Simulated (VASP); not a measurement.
# Mg2Ge (Fm-3m) in VASP: single point with PBEsol

Aim: the single point of Mg2Ge with PBEsol.

Everything below comes from runs of VASP 6.6.1. Logs are shortened: lines on timing, memory, paths and dates and some standing lists are left out, and cuts for length are marked.

## (1) The cell of the first run

The structure is cubic, space group Fm-3m (No. 225). Conventional cell: a = 6.369 Å, b = 6.369 Å, c = 6.369 Å, α = 90.00°, β = 90.00°, γ = 90.00°. Within 3.6 Å of Mg (site symmetry -43m) lie 4 Ge at 2.76 Å and 6 Mg at 3.18 Å. Within 3.6 Å of Ge (site symmetry m-3m) lie 8 Mg at 2.76 Å.

## (2) Single point, PBEsol

INCAR reads:

```
PREC = Accurate ; ENCUT = 600
EDIFF = 1E-6 ; ISMEAR = 0
SIGMA = 0.02 ; LREAL = False
LASPH = True ; NELM = 120
ALGO = Normal ; ISIF = 2
LWAVE = False ; LCHARG = False
GGA = PS ; NBANDS = 16
GGA_COMPAT = False
```

KPOINTS reads:

```
regular mesh
0
Gamma
  6 6 6
```

POSCAR reads:

```
Mg2Ge
1.0
    0.0000000000      3.1842959198      3.1842959198
    3.1842959198      0.0000000000      3.1842959198
    3.1842959198      3.1842959198      0.0000000000
Mg Ge
2 1
Direct
    0.7500000000      0.7500000000      0.7500000000
    0.2500000000      0.2500000000      0.2500000000
    0.0000000000      0.0000000000      0.0000000000
```

Potentials or basis: VASP PAW PBE potentials, release 64 (Mg, Ge_d).

Launch:

```bash
> cat potpaw_PBE.64/Mg/POTCAR potpaw_PBE.64/Ge_d/POTCAR > POTCAR
> mpirun -np 1 vasp_std > vasp.out
```

OUTCAR:

```text
PREC = Accurate
   ENCUT = 600
   EDIFF = 1E-6
   ISMEAR = 0
   LREAL = False
   LASPH = True
   NELM = 120
   ISIF = 2
   GGA = PS

 ion  position               nearest neighbor table
   1  0.750  0.750  0.750-   3 2.76   3 2.76   3 2.76   3 2.76   2 3.18   2 3.18   2 3.18   2 3.18
                             2 3.18   2 3.18
   2  0.250  0.250  0.250-   3 2.76   3 2.76   3 2.76   3 2.76   1 3.18   1 3.18   1 3.18   1 3.18
                             1 3.18   1 3.18
   3  0.000  0.000  0.000-   1 2.76   1 2.76   1 2.76   1 2.76   2 2.76   2 2.76   2 2.76   2 2.76

  LATTYP: Found a face centered cubic cell.
 ALAT       =     6.3685918396

  Lattice vectors:

 A1 = (   0.0000000000,   3.1842959198,   3.1842959198)
 A2 = (   3.1842959198,   0.0000000000,   3.1842959198)
 A3 = (   3.1842959198,   3.1842959198,   0.0000000000)

Analysis of symmetry for initial positions (statically):
=====================================================================
 Subroutine PRICEL returns:
 Original cell was already a primitive cell.

 Routine SETGRP: Setting up the symmetry group for a
 face centered cubic supercell.

 Subroutine GETGRP returns: Found 48 space group operations
 (whereof 48 operations were pure point group operations)
 out of a pool of 48 trial point group operations.

The static configuration has the point symmetry O_h .

Analysis of symmetry for dynamics (positions and initial velocities):
=====================================================================
 Subroutine PRICEL returns:
 Original cell was already a primitive cell.

 Routine SETGRP: Setting up the symmetry group for a
 face centered cubic supercell.

 Subroutine GETGRP returns: Found 48 space group operations
 (whereof 48 operations were pure point group operations)
 out of a pool of 48 trial point group operations.

The dynamic configuration has the point symmetry O_h .

 Subroutine INISYM returns: Found 48 space group operations
 (whereof 48 operations are pure point group operations),
 and found     1 'primitive' translations

----------------------------------------------------------------------------------------

                                     Primitive cell

  volume of cell :      64.5759

  direct lattice vectors                    reciprocal lattice vectors
     0.000000000  3.184295920  3.184295920    -0.157020582  0.157020582  0.157020582
[... 78 lines left out ...]
   NELM   =    120;   NELMIN=  2; NELMDL= -5     # of ELM steps
   EDIFF  = 0.1E-05   stopping-criterion for ELM
   LREAL  =      F    real-space projection
   EDIFFG = 0.1E-04   stopping-criterion for IOM
   NSW    =      0    number of steps for IOM
   IBRION =     -1    ionic relax: 0-MD 1-quasi-New 2-CG
   NFREE  =      0    steps in history (QN), initial steepest desc. (CG)
   ISIF   =      2    stress and relaxation
   ISYM   =      2    0-nonsym 1-usesym 2-fastsym
   POTIM  = 0.5000    time-step for ionic-motion
   TEBEG  =    0.0;   TEEND  =   0.0 temperature during run
   PSTRESS=    0.0 pullay stress
   NELECT =      18.0000    total number of electrons
   NUPDOWN=      -1.0000    fix difference up-down
   EMIN   =  10.00;   EMAX   =-10.00  energy-range for DOS
   EFERMI =   0.00;   METHOD = LEGACY
   ISMEAR =     0;   SIGMA  =   0.02  broadening in eV -4-tet -1-fermi 0-gaus
   EFERMI_NEDOS =   21; number of points for ismear=-14 and -15
   IALGO  =     38    algorithm
   IMIX   =      4    mixing-type and parameters
     AMIX     =   0.40;   BMIX     =  1.00
     AMIX_MAG =   1.60;   BMIX_MAG =  1.00
  volume/ion in A,a.u.               =      21.53       145.26
  Fermi-wavevector in a.u.,A,eV,Ry     =   1.069405  2.020883 15.559993  1.143627
  Thomas-Fermi vector in A             =   2.205083
   LORBIT       =      0    0 simple, 1 ext, 2 COOP (PROOUT), +10 PAW based schemes
   GGA     = PS    functional components
   LHFCALC =     F    Hartree Fock is set to
   AEXX    =    0.0000 exact exchange contribution
   IVDW    =     0    specifies the selected vdW correction
   LEPSILON=     F    determine dielectric tensor
   LRPA    =     F    only Hartree local field effects (RPA)
 non-spin polarized calculation
 Gauss-broadening in eV      SIGMA  =   0.02
  energy-cutoff  :      600.00
  volume of cell :       64.58
 maximum number of plane-waves:      2176
   NGX = 17   NGY = 17   NGZ = 17

 number of electron      18.0000007 magnetization

 Free energy of the ion-electron system (eV)
  ---------------------------------------------------
  ext. energy  EPLUGINS =         0.00000000
  ---------------------------------------------------
  free energy    TOTEN  =        -9.22003726 eV

  energy without entropy =       -9.22002575  energy(sigma->0) =       -9.22003151

 E-fermi :   3.5287     XC(G=0):  -9.2089

 val. band max:        3.4923741281   @ k =   0.0000   0.0000   0.0000
 cond. band min:       3.5650824946   @ k =   0.5000   0.5000   0.0000
 fundamental gap:      0.0727083665
 Fermi energy:         3.5287281749

 k-point     1 :       0.0000    0.0000    0.0000
  band No.  band energies     occupation
      1     -20.1310      2.00000
      2     -20.1310      2.00000
      3     -20.1310      2.00000
      4     -20.1123      2.00000
      5     -20.1123      2.00000
      6      -6.2930      2.00000
[... 281 lines left out ...]
      3     -20.1287      2.00000
      4     -20.1127      2.00000
      5     -20.1115      2.00000
      6      -4.5607      2.00000
[... 8 lines left out ...]
     15      12.2206      0.00000
     16      13.0396      0.00000

------------------------ aborting loop because EDIFF is reached ----------------------------------------

  FORCE on cell =-STRESS in cart. coord.  units (eV):
  Direction    XX          YY          ZZ          XY          YZ          ZX
  --------------------------------------------------------------------------------------
  -------------------------------------------------------------------------------------
  Total       -0.1019062     -0.1019062     -0.1019062      0.0000000     -0.0000000     -0.0000000
  in kB       -2.5283724     -2.5283724     -2.5283724      0.0000000     -0.0000000     -0.0000000
  external PRESSURE =      -2.5283724 kB  Pullay stress =       0.0000000 kB

 VOLUME and BASIS-vectors are now :
 -----------------------------------------------------------------------------
  energy-cutoff  :      600.00
  volume of cell :       64.58
      direct lattice vectors                 reciprocal lattice vectors
     0.000000000  3.184295920  3.184295920    -0.157020582  0.157020582  0.157020582
     3.184295920  0.000000000  3.184295920     0.157020582 -0.157020582  0.157020582
     3.184295920  3.184295920  0.000000000     0.157020582  0.157020582 -0.157020582

 POSITION                                       TOTAL-FORCE (eV/Angst)
 -----------------------------------------------------------------------------------
      4.77644      4.77644      4.77644         0.000000     -0.000000      0.000000
      1.59215      1.59215      1.59215        -0.000000      0.000000     -0.000000
      0.00000      0.00000      0.00000         0.000000     -0.000000      0.000000
 -----------------------------------------------------------------------------------
    total drift:                               -0.000000      0.000000     -0.000000

  FREE ENERGIE OF THE ION-ELECTRON SYSTEM (eV)
  ---------------------------------------------------
  free  energy   TOTEN  =        -9.2200372631 eV

  energy  without entropy=       -9.2200257497  energy(sigma->0) =       -9.22003151
```

It took 21 s on 1 thread of AMD EPYC 7R13 (Zen 3), shared host; peak memory 0.18 GiB.

Results:

| Quantity | Value |
| --- | --- |
| Free energy | -9.2200 eV |
| Pressure | -0.3 GPa |
| Band gap on the k mesh | 0.07 eV, indirect (least direct gap 1.02 eV) |

Caveat: the PAW data sets were made with another functional, which shifts forces and pressure a little. A k mesh can miss the band edges.
